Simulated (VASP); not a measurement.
Here is a VASP 6.6.1 calculation.

Contents of INCAR:

```
SYSTEM = SrC2
  PREC = Accurate
  ENCUT = 520
  EDIFF = 1E-6
  ISMEAR = -1
  SIGMA = 0.1
  LREAL = .False.
  LASPH = .True.
  NELM = 100
  ALGO = Normal
  ISIF = 2
  LWAVE = .False.
  LCHARG = .False.
  LDIPOL = .True.
  IDIPOL = 3
  DIPOL = 0.5 0.5 0.508
  GGA = PS
  NBANDS = 27
  EFIELD = -0.1
```

File KPOINTS:

```
regular mesh
0
Gamma
  4 4 1
  0 0 0
```

POSCAR

```
SrC2
1.0
    3.7107854931      0.0000000000      0.0000000000
    0.2953748205      3.6990110377      0.0000000000
    0.0000000000      0.0000000000     17.8711670195
Sr C
2 4
Direct
    0.0000000000      0.0000000000      0.3357363284
    0.0737301549      0.0737301544      0.5421550346
    0.6351736630      0.6351736627      0.4578449654
    0.4385564919      0.4385564917      0.4200463976
    0.7089038179      0.7089038170      0.6642636716
    0.5122866469      0.5122866461      0.6264651038
```

Potentials or basis: VASP PAW PBE potentials, release 64 (Sr_sv, C).

The run is started by

```sh
$ cat potpaw_PBE.64/Sr_sv/POTCAR potpaw_PBE.64/C/POTCAR > POTCAR
$ mpirun -np 1 vasp_std > vasp.out
```

**Question.** What does it give for the band gap on the k mesh?

**Answer.** None (metal or under the smearing width).

**Question.** Estimate the largest force.

**Answer.** 1.785 eV/Å.

Forces in eV/Å, atoms in the order of the input:
```
Sr  -0.038 -0.035  1.114
Sr   0.001  0.001  1.785
C    0.301  0.278 -0.367
C   -0.277 -0.256 -1.029
C    0.414  0.382 -0.720
C   -0.401 -0.371 -0.784
```

Caveat: the k mesh is coarse (spacing up to 0.42 Å⁻¹), so the values aren't converged; the PAW data sets were made with another functional, which shifts forces and pressure a little.

Cost: the PBEsol single point behind this (6 atoms in its input) took 70 s of wall time on one MPI rank of Intel Xeon Platinum 8488C (Sapphire Rapids). The host was shared, so the time is rough.
